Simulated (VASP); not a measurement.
# Na2BrCl (R-3m) in VASP: single point with PBEsol

Aim: the single point of Na2BrCl with PBEsol.

All numbers are computed with VASP 6.6.1; they aren't measurements. Logs are shortened: lines on timing, memory, paths and dates and some standing lists are left out, and cuts for length are marked.

### Step 1. The cell of the first run

Symmetry: R-3m, No. 166, trigonal system. The conventional cell has a = 4.072 Å, b = 4.072 Å, c = 19.974 Å, α = 90.00°, β = 90.00°, γ = 120.00°. Within 3.7 Å of Na (site symmetry 3m) lie 3 Cl at 2.83 Å and 3 Br at 2.93 Å. Br (site symmetry -3m) has 6 Na at 2.93 Å within 3.9 Å. Cl (site symmetry -3m) has 6 Na at 2.83 Å within 3.7 Å.

### Step 2. Single point, PBEsol

File INCAR:

```
  PREC = Accurate
  ENCUT = 520
  EDIFF = 1E-6
  ISMEAR = 0
  SIGMA = 0.05
  LREAL = False
  LASPH = True
  NELM = 100
  ALGO = Normal
  ISIF = 2
  LWAVE = False
  LCHARG = False
  GGA = PS
  NBANDS = 22
```

File KPOINTS:

```
regular mesh
0
Gamma
  9 9 9
```

File POSCAR:

```
Na2BrCl
1.0
    2.0360244553      1.1754992673      6.6581171636
   -2.0360244553      1.1754992673      6.6581171636
    0.0000000000     -2.3509985347      6.6581171636
Na Br Cl
2 1 1
Direct
    0.2541929500      0.2541929500      0.2541929500
    0.7458070500      0.7458070500      0.7458070500
    0.5000000000      0.5000000000      0.5000000000
    0.0000000000      0.0000000000      0.0000000000
```

Potentials or basis: VASP PAW PBE potentials, release 64 (Na_pv, Br, Cl).

On the command line:

```sh
$ cat potpaw_PBE.64/Na_pv/POTCAR potpaw_PBE.64/Br/POTCAR potpaw_PBE.64/Cl/POTCAR > POTCAR
$ mpirun -np 1 vasp_std > vasp.out
```

OUTCAR:

```text
PREC = Accurate
   ENCUT = 520
   EDIFF = 1E-6
   ISMEAR = 0
   LREAL = False
   LASPH = True
   NELM = 100
   ISIF = 2
   GGA = PS

 ion  position               nearest neighbor table
   1  0.254  0.254  0.254-
   2  0.746  0.746  0.746-
   3  0.500  0.500  0.500-
   4  0.000  0.000  0.000-

  LATTYP: Found a trigonal (rhomboedric) cell.
 ALAT       =     7.0609998070
 COS(alpha) =     0.8337109789

  Lattice vectors:

 A1 = (   2.0360244553,   1.1754992673,   6.6581171636)
 A2 = (  -2.0360244553,   1.1754992673,   6.6581171636)
 A3 = (   0.0000000000,  -2.3509985347,   6.6581171636)

Analysis of symmetry for initial positions (statically):
=====================================================================
 Subroutine PRICEL returns:
 Original cell was already a primitive cell.

 Routine SETGRP: Setting up the symmetry group for a
 trigonal (rhombohedral) supercell.

 Subroutine GETGRP returns: Found 12 space group operations
 (whereof 12 operations were pure point group operations)
 out of a pool of 12 trial point group operations.

The static configuration has the point symmetry D_3d.

Analysis of symmetry for dynamics (positions and initial velocities):
=====================================================================
 Subroutine PRICEL returns:
 Original cell was already a primitive cell.

 Routine SETGRP: Setting up the symmetry group for a
 trigonal (rhombohedral) supercell.

 Subroutine GETGRP returns: Found 12 space group operations
 (whereof 12 operations were pure point group operations)
 out of a pool of 12 trial point group operations.

The dynamic configuration has the point symmetry D_3d.

 Subroutine INISYM returns: Found 12 space group operations
 (whereof 12 operations are pure point group operations),
 and found     1 'primitive' translations

----------------------------------------------------------------------------------------

                                     Primitive cell

  volume of cell :      95.6110

  direct lattice vectors                    reciprocal lattice vectors
     2.036024455  1.175499267  6.658117164     0.245576618  0.141783727  0.050064204
    -2.036024455  1.175499267  6.658117164    -0.245576618  0.141783727  0.050064204
     0.000000000 -2.350998535  6.658117164     0.000000000 -0.283567453  0.050064204

  length of vectors
     7.060999807  7.060999807  7.060999807     0.287952991  0.287952991  0.287952991

  position of ions in fractional coordinates (direct lattice)
     0.254192950  0.254192950  0.254192950
     0.745807050  0.745807050  0.745807050
     0.500000000  0.500000000  0.500000000
     0.000000000  0.000000000  0.000000000

  ion indices of the primitive-cell ions
   primitive index   ion index
                 1           1
                 2           2
                 3           3
                 4           4

----------------------------------------------------------------------------------------

 KPOINTS: regular mesh

Automatic generation of k-mesh.
 Grid dimensions read from file:
 generate k-points for:    9    9    9

 Generating k-lattice:

  Cartesian coordinates                     Fractional coordinates (reciprocal lattice)
     0.027286291  0.015753747  0.005562689     0.111111111  0.000000000  0.000000000
    -0.027286291  0.015753747  0.005562689     0.000000000  0.111111111  0.000000000
     0.000000000 -0.031507495  0.005562689     0.000000000  0.000000000  0.111111111

  Length of vectors
     0.031994777  0.031994777  0.031994777

  Shift w.r.t. Gamma in fractional coordinates (k-lattice)
     0.000000000  0.000000000  0.000000000

 Subroutine IBZKPT returns following result:
 ===========================================

 Found     85 irreducible k-points:

 Following reciprocal coordinates:
            Coordinates               Weight
  0.000000  0.000000  0.000000      1.000000
  0.111111 -0.000000  0.000000      6.000000
  0.222222 -0.000000  0.000000      6.000000
  0.333333 -0.000000  0.000000      6.000000
  0.444444 -0.000000  0.000000      6.000000
  0.111111  0.111111  0.000000      6.000000
[... 16 lines left out ...]
 -0.333333  0.333333  0.000000      6.000000
  0.444444  0.444444  0.000000      6.000000
 [... further k-points ...]
   k-points           NKPTS =     85   k-points in BZ     NKDIM =     85   number of bands    NBANDS=     22
   number of dos      NEDOS =    301   number of ions     NIONS =      4
   total plane-waves  NPLWV = 157464
   dimension x,y,z NGX =    54 NGY =   54 NGZ =   54
   dimension x,y,z NGXF=   108 NGYF=  108 NGZF=  108
   ions per type =               2   1   1
   NGX,Y,Z   is equivalent  to a cutoff of  12.71, 12.71, 12.71 a.u.
   NGXF,Y,Z  is equivalent  to a cutoff of  25.43, 25.43, 25.43 a.u.
 SYSTEM =  unknown system
   PREC   = accura    normal or accurate (medium, high low for compatibility)
   ISTART =      0    job   : 0-new  1-cont  2-samecut
   ICHARG =      2    charge: 1-file 2-atom 10-const
   ISPIN  =      1    spin polarized calculation?
   LNONCOLLINEAR =      F non collinear calculations
   LSORBIT =      F    spin-orbit coupling
   LASPH  =      T    aspherical Exc in radial PAW
   ENCUT  =  520.0 eV  38.22 Ry    6.18 a.u.  13.13 13.13 13.13*2*pi/ulx,y,z
   NELM   =    100;   NELMIN=  2; NELMDL= -5     # of ELM steps
   EDIFF  = 0.1E-05   stopping-criterion for ELM
   LREAL  =      F    real-space projection
   EDIFFG = 0.1E-04   stopping-criterion for IOM
   NSW    =      0    number of steps for IOM
   IBRION =     -1    ionic relax: 0-MD 1-quasi-New 2-CG
   NFREE  =      0    steps in history (QN), initial steepest desc. (CG)
   ISIF   =      2    stress and relaxation
   ISYM   =      2    0-nonsym 1-usesym 2-fastsym
   POTIM  = 0.5000    time-step for ionic-motion
   TEBEG  =    0.0;   TEEND  =   0.0 temperature during run
   PSTRESS=    0.0 pullay stress
   NELECT =      28.0000    total number of electrons
   NUPDOWN=      -1.0000    fix difference up-down
   EMIN   =  10.00;   EMAX   =-10.00  energy-range for DOS
   EFERMI =   0.00;   METHOD = LEGACY
   ISMEAR =     0;   SIGMA  =   0.05  broadening in eV -4-tet -1-fermi 0-gaus
   EFERMI_NEDOS =   21; number of points for ismear=-14 and -15
   IALGO  =     38    algorithm
   IMIX   =      4    mixing-type and parameters
     AMIX     =   0.40;   BMIX     =  1.00
     AMIX_MAG =   1.60;   BMIX_MAG =  1.00
  volume/ion in A,a.u.               =      23.90       161.30
  Fermi-wavevector in a.u.,A,eV,Ry     =   1.087155  2.054425 16.080809  1.181906
  Thomas-Fermi vector in A             =   2.223308
   LORBIT       =      0    0 simple, 1 ext, 2 COOP (PROOUT), +10 PAW based schemes
   GGA     = PS    functional components
   LHFCALC =     F    Hartree Fock is set to
   AEXX    =    0.0000 exact exchange contribution
   IVDW    =     0    specifies the selected vdW correction
   LEPSILON=     F    determine dielectric tensor
   LRPA    =     F    only Hartree local field effects (RPA)
 non-spin polarized calculation
 Gauss-broadening in eV      SIGMA  =   0.05
  energy-cutoff  :      520.00
  volume of cell :       95.61
 maximum number of plane-waves:      2601
 NGX is ok and might be reduce to    54
   NGX = 27   NGY = 27   NGZ = 27

 number of electron      28.0000000 magnetization

 Free energy of the ion-electron system (eV)
  ---------------------------------------------------
  ext. energy  EPLUGINS =         0.00000000
  ---------------------------------------------------
  free energy    TOTEN  =       -13.35190479 eV

  energy without entropy =      -13.35190479  energy(sigma->0) =      -13.35190479

 E-fermi :  -0.1099     XC(G=0):  -8.3211

 val. band max:       -0.3360708529   @ k =   0.0000   0.0000   0.0000
 cond. band min:       3.8336390276   @ k =   0.0000   0.0000   0.0000
 fundamental gap:      4.1697098805
 Fermi energy:        -0.1098859927

 k-point     1 :       0.0000    0.0000    0.0000
  band No.  band energies     occupation
      1     -21.6959      2.00000
      2     -21.6720      2.00000
      3     -21.6720      2.00000
      4     -21.6706      2.00000
      5     -21.6701      2.00000
      6     -21.6701      2.00000
[... 14 lines left out ...]
     21       9.7048      0.00000
     22       9.7048      0.00000

 k-point     2 :       0.1111   -0.0000    0.0000
  band No.  band energies     occupation
      1     -21.6945      2.00000
      2     -21.6738      2.00000
      3     -21.6724      2.00000
      4     -21.6724      2.00000
      5     -21.6708      2.00000
      6     -21.6705      2.00000
[... 14 lines left out ...]
     21       9.8781      0.00000
     22       9.8958      0.00000

 k-point     3 :       0.2222   -0.0000    0.0000
  band No.  band energies     occupation
      1     -21.6907      2.00000
      2     -21.6785      2.00000
      3     -21.6777      2.00000
      4     -21.6734      2.00000
      5     -21.6716      2.00000
      6     -21.6715      2.00000
[... 14 lines left out ...]
     21      10.2123      0.00000
     22      10.4093      0.00000

 k-point     4 :       0.3333   -0.0000    0.0000
  band No.  band energies     occupation
      1     -21.6874      2.00000
      2     -21.6831      2.00000
      3     -21.6828      2.00000
      4     -21.6746      2.00000
      5     -21.6732      2.00000
      6     -21.6727      2.00000
[... 14 lines left out ...]
     21      10.4813      0.00000
     22      10.9489      0.00000

 k-point     5 :       0.4444   -0.0000    0.0000
  band No.  band energies     occupation
      1     -21.6895      2.00000
      2     -21.6866      2.00000
      3     -21.6800      2.00000
      4     -21.6757      2.00000
      5     -21.6753      2.00000
      6     -21.6734      2.00000
[... 417 lines left out ...]
 k-point    22 :      -0.4444    0.3333    0.0000
  band No.  band energies     occupation
      1     -21.6909      2.00000
      2     -21.6855      2.00000
      3     -21.6816      2.00000
      4     -21.6763      2.00000
      5     -21.6756      2.00000
      6     -21.6735      2.00000
[... 14 lines left out ...]
     21      10.2195      0.00000
     22      11.2238      0.00000

 k-point    23 :      -0.3333    0.3333    0.0000
  band No.  band energies     occupation
      1     -21.6875      2.00000
      2     -21.6857      2.00000
      3     -21.6831      2.00000
      4     -21.6791      2.00000
      5     -21.6756      2.00000
      6     -21.6742      2.00000
[... 14 lines left out ...]
     21      10.4509      0.00000
     22      10.9009      0.00000

 k-point    24 :       0.4444    0.4444    0.0000
  band No.  band energies     occupation
      1     -21.6946      2.00000
      2     -21.6874      2.00000
      3     -21.6775      2.00000
      4     -21.6770      2.00000
      5     -21.6722      2.00000
      6     -21.6717      2.00000
[... 14 lines left out ...]
     21      10.4126      0.00000
     22      12.9424      0.00000

 [... further k-points ...]

------------------------ aborting loop because EDIFF is reached ----------------------------------------

  FORCE on cell =-STRESS in cart. coord.  units (eV):
  Direction    XX          YY          ZZ          XY          YZ          ZX
  --------------------------------------------------------------------------------------
  -------------------------------------------------------------------------------------
  Total        0.0594856      0.0594856      0.0592415      0.0000000     -0.0000000     -0.0000000
  in kB        0.9968151      0.9968151      0.9927246      0.0000000     -0.0000000     -0.0000000
  external PRESSURE =       0.9954516 kB  Pullay stress =       0.0000000 kB

 VOLUME and BASIS-vectors are now :
 -----------------------------------------------------------------------------
  energy-cutoff  :      520.00
  volume of cell :       95.61
      direct lattice vectors                 reciprocal lattice vectors
     2.036024455  1.175499267  6.658117164     0.245576618  0.141783727  0.050064204
    -2.036024455  1.175499267  6.658117164    -0.245576618  0.141783727  0.050064204
     0.000000000 -2.350998535  6.658117164     0.000000000 -0.283567453  0.050064204

 POSITION                                       TOTAL-FORCE (eV/Angst)
 -----------------------------------------------------------------------------------
      0.00000     -0.00000      5.07734         0.000000     -0.000000      0.008330
      0.00000     -0.00000     14.89701         0.000000      0.000000     -0.008330
      0.00000     -0.00000      9.98718         0.000000      0.000000      0.000000
      0.00000      0.00000      0.00000         0.000000      0.000000      0.000000
 -----------------------------------------------------------------------------------
    total drift:                               -0.000000     -0.000000      0.000000

  FREE ENERGIE OF THE ION-ELECTRON SYSTEM (eV)
  ---------------------------------------------------
  free  energy   TOTEN  =       -13.3519047862 eV

  energy  without entropy=      -13.3519047862  energy(sigma->0) =      -13.35190479
```

Wall time 9.7 min (1 thread of Intel Xeon Platinum 8375C at 2.90GHz (Ice Lake), shared host); peak memory 0.5 GiB.

Results:

| Item | Value |
| --- | --- |
| Free energy | -13.3519 eV |
| Pressure | 0.1 GPa |
| Largest force | 0.008 eV/Å |
| Band gap on the k mesh | 4.17 eV |

Forces on the atoms (eV/Å):
```
Na   0.000  0.000  0.008
Na   0.000  0.000 -0.008
Br   0.000  0.000  0.000
Cl   0.000  0.000  0.000
```

Caveat: the PAW data sets were made with another functional, which shifts forces and pressure a little. A k mesh can miss the band edges.
